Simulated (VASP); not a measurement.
# RPA total energies of TiSe2, part 2 of 6

How do cheaper functionals compare with the RPA for TiSe2, and at what cost? The scan starts from a database cell, scaled to the smallest volume of the series. The cell is of the CdI2 type, one of the forms listed for this formula. The start is a cell from a database of measured crystal structures.

VASP 6.6.1, plane waves and PAW; the level of theory is named at each step.

Still holding for the runs below: This run has no spin polarisation, although Ti can carry a moment.

So far. Step 3 (Exact exchange, volume ratio 0.94): The Hartree-Fock energy on these orbitals is -12.8104 eV an atom. Step 4 (Empty bands, volume ratio 0.94): WAVECAR now holds 1200 bands for 24 electrons.

## Step 5: RPA correlation, volume ratio 0.94

This step: RPA correlation on PBE orbitals, no spin polarisation; plane waves and PAW (Se_GW, Ti_sv_GW) (VASP 6.6.1).

The RPA correlation energy follows from the response function on imaginary frequencies; VASP computes it for a row of response cutoffs and extrapolates.

INCAR reads:

```
SYSTEM = TiSe2
PREC = Accurate
ENCUT = 430
ISMEAR = 0
SIGMA = 0.05
LREAL = .FALSE.
GGA = PE
NBANDS = 1200
ALGO = ACFDT
ENCUTGW = 200
NOMEGA = 16
PRECFOCK = Fast
LWAVE = .FALSE.
LCHARG = .FALSE.
```

POSCAR reads:

```
TiSe2
1.0
    3.4638164804      0.0000000000      0.0000000000
   -1.7319082402      2.9997530661      0.0000000000
    0.0000000000      0.0000000000      5.8814349967
Se Ti
2 1
Direct
    0.6666666667      0.3333333333      0.7448000000
    0.3333333333      0.6666666667      0.2552000000
    0.0000000000      0.0000000000      0.0000000000
```

KPOINTS reads:

```
Automatic mesh
0
Gamma
5 5 3
0 0 0
```

The projector-augmented-wave data sets are Se_GW and Ti_sv_GW (PBE family, release 64).

Launch:

```sh
> mpirun -np 4 vasp_std
```

The program printed:

```text
[banner, memory and clock lines left out]
running    4 mpi-ranks, on    1 nodes
 distrk:  each k-point on    4 cores,    1 groups
 distr:  one band on    1 cores,    4 groups

 POSCAR found type information on POSCAR SeTi
 POSCAR found :  2 types and       3 ions
 LDA part: xc-table for (Slater+PW92), standard interpolation
 found WAVECAR, reading the header
 POSCAR, INCAR and KPOINTS ok, starting setup
 FFT: planning ... GRIDC
 FFT: planning ... GRID_SOFT
 FFT: planning ... GRID
 reading WAVECAR
 the WAVECAR file was read successfully
 initial charge from wavefunction
 available memory per node:     67.10 GB, setting MAXMEM to     68710

 The Fermi energy was updated, please check that it is located mid-gap
 values below the HOMO (VB) or above the LUMO (CB) will cause erroneous energies
 E-fermi :   5.5227

|                                                                             |
|           W    W    AA    RRRRR   N    N  II  N    N   GGGG   !!!           |
|           W    W   A  A   R    R  NN   N  II  NN   N  G    G  !!!           |
|           W    W  A    A  R    R  N N  N  II  N N  N  G       !!!           |
|           W WW W  AAAAAA  RRRRR   N  N N  II  N  N N  G  GGG   !            |
|           WW  WW  A    A  R   R   N   NN  II  N   NN  G    G                |
|           W    W  A    A  R    R  N    N  II  N    N   GGGG   !!!           |
|                                                                             |
|     The derivative of the wavefunctions with respect to k (WAVEDER) can     |
|     not be found. You should redo the groundstate calculation using         |
|     LOPTICS=.TRUE. in order to write the WAVEDER dataset. However for       |
|     metals, the present setting is ok.                                      |
|                                                                             |

 set NWRITE>2 for more details about minimax calculation
 number of imaginary grid points requested:      16
 number of distinct grids requested:  1
 quadrature errors minimized for energies in [ 0.448E-01, 0.468E+03 ]
 bosonic grid (T=0, re) determined with error: 0.2358E-05
 bosonic grid (re): 0.2358E-05
       0.0108       0.0351       0.0687       0.1216       0.2105
       0.3660       0.6452       1.1594       2.1306       4.0177
       7.8037      15.6879      32.8496      72.3327     171.0390
     481.0534
energies w=
    0.000    0.011    0.000    0.035    0.000    0.069    0.000    0.122
    0.000    0.211    0.000    0.366    0.000    0.645    0.000    1.159
    0.000    2.131    0.000    4.018    0.000    7.804    0.000   15.688
    0.000   32.850    0.000   72.333    0.000  171.039    0.000  481.053
 responsefunction array rank=     408
 LDA part: xc-table for (Slater+PW92), standard interpolation

 min. memory requirement per mpi rank    601.3 MB, per node   2405.4 MB

 allocating   4 responsefunctions rank=   408
 shmem allocating  16 responsefunctions rank=   408
 response function shared by NCSHMEM nodes    1
 Doing            4  frequencies on each core in blocks of           16
NQ=   1    0.0000    0.0000    0.0000,
|.........|.........|.........|.........
 performed      17316000 updates of chi_q(r,r)
 total number of BLAS operations      19273.39 Gflops
NQ=   2    0.2000   -0.0000    0.0000,
|.........|.........|.........|.........
 performed      34632000 updates of chi_q(r,r)
 total number of BLAS operations      39172.22 Gflops
NQ=   3    0.4000   -0.0000    0.0000,
|.........|.........|.........|.........
 performed      51948000 updates of chi_q(r,r)
 total number of BLAS operations      60568.46 Gflops
NQ=   4    0.2000    0.2000    0.0000,
|.........|.........|.........|.........
 performed      69264000 updates of chi_q(r,r)
 total number of BLAS operations      83403.50 Gflops
NQ=   5    0.4000    0.2000    0.0000,
|.........|.........|.........|.........
 performed      86580000 updates of chi_q(r,r)
 total number of BLAS operations     105127.47 Gflops
NQ=   6    0.0000    0.0000    0.3333,
|.........|.........|.........|.........
 performed     103896000 updates of chi_q(r,r)
 total number of BLAS operations     125131.06 Gflops
NQ=   7    0.2000   -0.0000    0.3333,
|.........|.........|.........|.........
 performed     121212000 updates of chi_q(r,r)
 total number of BLAS operations     145878.81 Gflops
NQ=   8    0.0000    0.2000    0.3333,
|.........|.........|.........|.........
 performed     138528000 updates of chi_q(r,r)
 total number of BLAS operations     166626.57 Gflops
NQ=   9    0.4000   -0.0000    0.3333,
|.........|.........|.........|.........
 performed     155844000 updates of chi_q(r,r)
 total number of BLAS operations     188022.81 Gflops
NQ=  10    0.0000    0.4000    0.3333,
|.........|.........|.........|.........
 performed     173160000 updates of chi_q(r,r)
 total number of BLAS operations     209419.07 Gflops
NQ=  11    0.2000    0.2000    0.3333,
|.........|.........|.........|.........
 performed     190476000 updates of chi_q(r,r)
 total number of BLAS operations     230815.18 Gflops
NQ=  12    0.4000    0.2000    0.3333,
|.........|.........|.........|.........
 performed     207792000 updates of chi_q(r,r)
 total number of BLAS operations     252980.23 Gflops
 entering main loop
```

Run time: 26 min. Hardware: 4 MPI ranks of Intel Xeon 6975P-C (Granite Rapids), shared host; peak memory 2.7 GiB; 1.7 h of CPU time.

OUTCAR, selected parts (step 5):

```text
   k-points           NKPTS =     12   k-points in BZ     NKDIM =     75   number of bands    NBANDS=   1200

   NELECT =      24.0000    total number of electrons

 E-fermi :   5.5227

 Hartree contr. to MP2           -5.474659      0.000000

 Hartree contr. to MP2           -5.410656      0.000000

 Hartree contr. to MP2          -11.326386      0.000000

 Hartree contr. to MP2          -10.268587      0.000000

      cutoff energy     smooth cutoff   RPA   correlation   Hartree contr. to MP2

      cutoff energy     smooth cutoff   RPA   correlation   Hartree contr. to MP2
---------------------------------------------------------------------------------
            200.000           160.000      -36.2310834934      -75.7493607404
            190.476           152.381      -35.8859940956      -75.3203273361
            181.406           145.125      -35.5303003237      -74.8732117710
            172.768           138.214      -35.1618623298      -74.4048638645
            164.541           131.632      -34.7841800839      -73.9194004926
            156.705           125.364      -34.3947894106      -73.4130257788
            149.243           119.394      -33.9949860205      -72.8873633628
            142.136           113.709      -33.5865234877      -72.3442950015
  linear regression

  converged value                          -40.1240619722      -80.7837212858

[... 7 parts as in an earlier step ...]

[... 2 further parts left out ...]
```

This step gave:

```
RPA correlation energy : -40.12 eV
```

Extrapolated by the program to an infinite response cutoff, the correlation energy is -13.375 eV an atom.

## Step 6: Orbitals for comparison: HSE06, volume ratio 0.94

This step: PBE, no spin polarisation; plane waves and PAW (Se_GW, Ti_sv_GW) (VASP 6.6.1).

A hybrid converges faster from good orbitals, so a cheap PBE run writes WAVECAR first.

INCAR reads:

```
SYSTEM = TiSe2
PREC = Accurate
ENCUT = 430
EDIFF = 1E-05
NELM = 100
ISMEAR = 0
SIGMA = 0.05
LREAL = .FALSE.
ALGO = Normal
GGA = PE
NBANDS = 18
LORBIT = 11
LWAVE = .TRUE.
LCHARG = .FALSE.
KPAR = 4
```

POSCAR is that of step 5.

KPOINTS is that of step 5.

Launch:

```sh
> mpirun -np 4 vasp_std
```

The program printed:

```text
[... set-up lines as in an earlier step ...]
 entering main loop
       N       E                     dE             d eps       ncg     rms          rms(c)
[... 12 cycles as in an earlier step ...]
DAV:  13    -0.202607325429E+02    0.60423E-05   -0.74078E-05   752   0.815E-02
   1 F= -.20260733E+02 E0= -.20259974E+02  d E =-.151735E-02
 writing wavefunctions
```

Run time: 2.4 s. Hardware: 4 MPI ranks; peak memory 0.62 GiB; 7.5 s of CPU time.

Parts of OUTCAR (step 6):

```text
   NELECT =      24.0000    total number of electrons

 E-fermi :   5.4861

 k-point     1 :       0.0000    0.0000    0.0000
  band No.  band energies     occupation
    ...
      5      -8.9028      2.00000
      6      -7.2776      2.00000
      7      -0.2792      2.00000
      8       2.9694      2.00000
      9       2.9694      2.00000
     10       5.6846      0.00000
     11       5.9151      0.00000
     12       5.9151      0.00000
     13       5.9941      0.00000
     14       5.9941      0.00000
    ...

  Total        2.4478347      2.4478347      3.3847383     -0.0000000      0.0000000      0.0000000
  in kB       64.1754605     64.1754605     88.7384821     -0.0000000      0.0000000      0.0000000
  external PRESSURE =      72.3631344 kB  Pullay stress =       0.0000000 kB

 POSITION                                       TOTAL-FORCE (eV/Angst)
 -----------------------------------------------------------------------------------
      1.73191      0.99992      4.38049        -0.000000     -0.000000     -0.816995
     -0.00000      1.99984      1.50094         0.000000      0.000000      0.816995
      0.00000      0.00000      0.00000        -0.000000      0.000000      0.000000
 -----------------------------------------------------------------------------------
    total drift:                               -0.000000     -0.000000      0.000000

  FREE ENERGIE OF THE ION-ELECTRON SYSTEM (eV)
  ---------------------------------------------------
  free  energy   TOTEN  =       -20.2607325429 eV

  energy  without entropy=      -20.2592151925  energy(sigma->0) =      -20.25997387

[... 8 parts as in an earlier step ...]

[... 9 further parts left out ...]
```

This step gave:

```
free energy (TOTEN)     : -20.26 eV
energy at zero smearing : -20.26 eV
Fermi energy            : 5.486 eV
pressure                : 7.236 GPa
```

The run ends at a pressure of 7.24 GPa, with forces up to 0.82 eV/Å.

## Step 7: Comparison: HSE06, volume ratio 0.94

This step: HSE06, no spin polarisation; plane waves and PAW (Se_GW, Ti_sv_GW) (VASP 6.6.1).

For comparison the same cell is computed with HSE06.

INCAR reads:

```
SYSTEM = TiSe2
PREC = Accurate
ENCUT = 430
EDIFF = 1E-06
NELM = 100
ISMEAR = 0
SIGMA = 0.05
LREAL = .FALSE.
ALGO = Normal
LHFCALC = .TRUE.
AEXX = 0.25
GGA = PE
HFSCREEN = 0.2
LASPH = .TRUE.
NBANDS = 18
PRECFOCK = Fast
LWAVE = .FALSE.
LCHARG = .FALSE.
KPAR = 4
```

POSCAR is that of step 6.

KPOINTS is that of step 6.

The run starts from files that an earlier step left in the folder.

Launch:

```sh
> mpirun -np 4 vasp_std
```

The program printed:

```text
[banner, memory and clock lines left out]
running    4 mpi-ranks, on    1 nodes
 distrk:  each k-point on    1 cores,    4 groups
 distr:  one band on    1 cores,    1 groups

 POSCAR found type information on POSCAR SeTi
 POSCAR found :  2 types and       3 ions
 LDA part: xc-table for (Slater+PW92), standard interpolation
 found WAVECAR, reading the header
 POSCAR, INCAR and KPOINTS ok, starting setup
 FFT: planning ... GRIDC
 FFT: planning ... GRID_SOFT
 FFT: planning ... GRID
 reading WAVECAR
 the WAVECAR file was read successfully
 initial charge from wavefunction
 entering main loop
       N       E                     dE             d eps       ncg     rms          rms(c)
DAV:   1    -0.243955114565E+02   -0.24396E+02   -0.23197E+00   664   0.247E+01    0.296E+00
DAV:   2    -0.241671440338E+02    0.22837E+00   -0.16801E+00   580   0.200E+01    0.152E+00
DAV:   3    -0.241760618000E+02   -0.89178E-02   -0.22467E-01   630   0.878E+00    0.275E-01
DAV:   4    -0.241900272537E+02   -0.13965E-01   -0.49093E-02   740   0.217E+00    0.509E-01
DAV:   5    -0.241844882393E+02    0.55390E-02   -0.48673E-02   616   0.370E+00    0.294E-01
DAV:   6    -0.241846980853E+02   -0.20985E-03   -0.65257E-03   626   0.155E+00    0.575E-02
DAV:   7    -0.241851693449E+02   -0.47126E-03   -0.16236E-03   752   0.438E-01    0.882E-02
DAV:   8    -0.241849893498E+02    0.18000E-03   -0.15505E-03   610   0.643E-01    0.482E-02
DAV:   9    -0.241850010016E+02   -0.11652E-04   -0.15706E-04   638   0.243E-01    0.107E-02
DAV:  10    -0.241850137694E+02   -0.12768E-04   -0.47828E-05   760   0.816E-02    0.153E-02
DAV:  11    -0.241850091300E+02    0.46394E-05   -0.43345E-05   624   0.109E-01    0.782E-03
DAV:  12    -0.241850097609E+02   -0.63095E-06   -0.31587E-06   486   0.371E-02
   1 F= -.24185010E+02 E0= -.24184231E+02  d E =-.155839E-02
```

Wall time 1.9 min (4 MPI ranks); peak memory 1 GiB.

From OUTCAR (step 7):

```text
   k-points           NKPTS =     12   k-points in BZ     NKDIM =     75   number of bands    NBANDS=     18

   NELECT =      24.0000    total number of electrons

  exchange ACFDT corr.  =         0.00000000  see jH, gK, PRB 81, 115126

 E-fermi :   5.5361

 k-point     1 :       0.0000    0.0000    0.0000
  band No.  band energies     occupation
    ...
      6      -8.9056      2.00000
      7      -1.3463      2.00000
      8       2.1971      2.00000
      9       2.1972      2.00000
     10       5.3040      2.00000
     11       5.7817      0.00000
     12       5.7817      0.00000
     13       6.2188      0.00000
     14       6.2188      0.00000
     15       6.5301      0.00000
    ...

 POSITION                                       TOTAL-FORCE (eV/Angst)
 -----------------------------------------------------------------------------------
      1.73191      0.99992      4.38049        -0.000000      0.000000     -0.459646
     -0.00000      1.99984      1.50094         0.000000      0.000000      0.459646
      0.00000      0.00000      0.00000         0.000000      0.000000      0.000000
 -----------------------------------------------------------------------------------
    total drift:                                0.000001     -0.000007      0.000000

  FREE ENERGIE OF THE ION-ELECTRON SYSTEM (eV)
  ---------------------------------------------------
  free  energy   TOTEN  =       -24.1850097609 eV

  energy  without entropy=      -24.1834513694  energy(sigma->0) =      -24.18423057

[... 7 parts as in an earlier step ...]

[... 8 further parts left out ...]
```

The k-mesh is coarse for exact exchange; levels may shift by about 0.1 eV on a finer one. The PAW data sets were made with PBE, which is usual practice but a small mismatch for other functionals.

This step gave:

```
free energy (TOTEN)     : -24.19 eV
energy at zero smearing : -24.18 eV
Fermi energy            : 5.536 eV
```

Its energy is -8.0614 eV an atom, on a zero of its own.

## Step 8: Orbitals, volume ratio 0.97

This step: PBE, no spin polarisation; plane waves and PAW (Se_GW, Ti_sv_GW) (VASP 6.6.1).

The same chain follows at a volume ratio of 0.97.

INCAR reads:

```
SYSTEM = TiSe2
PREC = Accurate
ENCUT = 430
EDIFF = 1E-08
NELM = 100
ISMEAR = 0
SIGMA = 0.05
LREAL = .FALSE.
ALGO = Normal
GGA = PE
NBANDS = 18
LORBIT = 11
LWAVE = .TRUE.
LCHARG = .FALSE.
KPAR = 4
```

POSCAR reads:

```
TiSe2
1.0
    3.5002803861      0.0000000000      0.0000000000
   -1.7501401931      3.0313317348      0.0000000000
    0.0000000000      0.0000000000      5.9433493887
Se Ti
2 1
Direct
    0.6666666667      0.3333333333      0.7448000000
    0.3333333333      0.6666666667      0.2552000000
    0.0000000000      0.0000000000      0.0000000000
```

KPOINTS is that of step 7.

Launch:

```sh
> mpirun -np 4 vasp_std
```

The program printed:

```text
[... set-up lines as in an earlier step ...]
 entering main loop
       N       E                     dE             d eps       ncg     rms          rms(c)
DAV:   1     0.193027787817E+03    0.19303E+03   -0.10640E+04   488   0.111E+03
DAV:   2    -0.691311160472E+01   -0.19994E+03   -0.19477E+03   692   0.479E+02
DAV:   3    -0.251834415384E+02   -0.18270E+02   -0.17938E+02   722   0.138E+02
DAV:   4    -0.255830839182E+02   -0.39964E+00   -0.39773E+00   688   0.168E+01
[...]
DAV:  16    -0.203309004207E+02    0.85988E-06   -0.32723E-06   768   0.246E-02    0.141E-03
DAV:  17    -0.203309004353E+02   -0.14631E-07   -0.43540E-07   808   0.761E-03    0.456E-04
DAV:  18    -0.203309004424E+02   -0.70536E-08   -0.34659E-08   384   0.254E-03
   1 F= -.20330900E+02 E0= -.20330130E+02  d E =-.154180E-02
 writing wavefunctions
```

Wall time 3.4 s (4 MPI ranks); peak memory 0.64 GiB.

Parts of OUTCAR (step 8):

```text
  Total        1.2664525      1.2664525      2.1715731     -0.0000000      0.0000000     -0.0000000
  in kB       32.1759894     32.1759894     55.1718400     -0.0000000      0.0000000     -0.0000000
  external PRESSURE =      39.8412730 kB  Pullay stress =       0.0000000 kB

 POSITION                                       TOTAL-FORCE (eV/Angst)
 -----------------------------------------------------------------------------------
      1.75014      1.01044      4.42661         0.000000     -0.000000     -0.463575
     -0.00000      2.02089      1.51674        -0.000000      0.000000      0.463575
      0.00000      0.00000      0.00000        -0.000000      0.000000      0.000000
 -----------------------------------------------------------------------------------
    total drift:                               -0.000000     -0.000000      0.000000

  FREE ENERGIE OF THE ION-ELECTRON SYSTEM (eV)
  ---------------------------------------------------
  free  energy   TOTEN  =       -20.3309004424 eV

  energy  without entropy=      -20.3293586392  energy(sigma->0) =      -20.33012954

[... 1 part as in an earlier step ...]

[... 2 further parts left out ...]
[key lines of the parts left out:]
E-fermi :   5.1604
```

The run ends at a pressure of 3.98 GPa, with forces up to 0.46 eV/Å.

## Step 9: Exact exchange, volume ratio 0.97

This step: Hartree-Fock energy on PBE orbitals, no spin polarisation; plane waves and PAW (Se_GW, Ti_sv_GW) (VASP 6.6.1).

Exact exchange at this point.

INCAR reads:

```
SYSTEM = TiSe2
PREC = Accurate
ENCUT = 430
ISMEAR = 0
SIGMA = 0.05
LREAL = .FALSE.
GGA = PE
NBANDS = 18
ALGO = Eigenval
NELM = 1
LHFCALC = .TRUE.
AEXX = 1
ALDAC = 0
AGGAC = 0
PRECFOCK = Normal
LWAVE = .FALSE.
LCHARG = .FALSE.
```

POSCAR is that of step 8.

KPOINTS is that of step 8.

The WAVECAR or CHGCAR of an earlier step is read.

Launch:

```sh
> mpirun -np 4 vasp_std
```

The program printed:

```text
[banner, memory and clock lines left out]
running    4 mpi-ranks, on    1 nodes
[...]
LDA part: xc-table for (Slater+PW92), standard interpolation
 [... a notice as in an earlier step ...]

 found WAVECAR, reading the header
  number of bands has changed, file:    18 present:    20
  trying to continue reading WAVECAR, but it might fail
 POSCAR, INCAR and KPOINTS ok, starting setup
[...]
reading WAVECAR
 random initialization beyond band           18
 the WAVECAR file was read successfully
 initial charge from wavefunction
 entering main loop
       N       E                     dE             d eps       ncg     rms          rms(c)
EIG:   1    -0.385389194041E+02   -0.38539E+02    0.00000E+00     0   0.000E+00
   1 F= -.38538919E+02 E0= -.38538149E+02  d E =-.154180E-02
```

It took 36 s on 4 MPI ranks; peak memory 0.5 GiB; 2.3 min of CPU time.

OUTCAR, selected parts (step 9):

```text
 POSITION                                       TOTAL-FORCE (eV/Angst)
 -----------------------------------------------------------------------------------
      1.75014      1.01044      4.42661         0.000000      0.000000      0.188751
     -0.00000      2.02089      1.51674        -0.000000      0.000000     -0.188751
      0.00000      0.00000      0.00000        -0.000000      0.000000      0.000000
 -----------------------------------------------------------------------------------
    total drift:                               -0.000000      0.000000     -0.000000

  FREE ENERGIE OF THE ION-ELECTRON SYSTEM (eV)
  ---------------------------------------------------
  free  energy   TOTEN  =       -38.5389194041 eV

  energy  without entropy=      -38.5373776009  energy(sigma->0) =      -38.53814850

[... 2 parts as in an earlier step ...]

[... 1 further part left out ...]
[key lines of the parts left out:]
E-fermi :   5.1604
```

The Hartree-Fock energy on these orbitals is -12.8463 eV an atom.

(Part 2 of 6 ends here.)

[Lines on the potential files, build, host, timing and source positions are cut from VASP's logs without a mark.]

[Logs are printed without paths, hosts, clocks, repeated set-up lines and the standing remarks that a program may print on its own settings, such as how far it seeks lower states.]

[Hosts, paths, dates, database ids (printed as entryN), source tags and the programs' standing remarks are cut or masked in the printed files.]

[Pressures printed for these runs are not shown converged in the cutoff: they can be off by several GPa and have the wrong sign.]
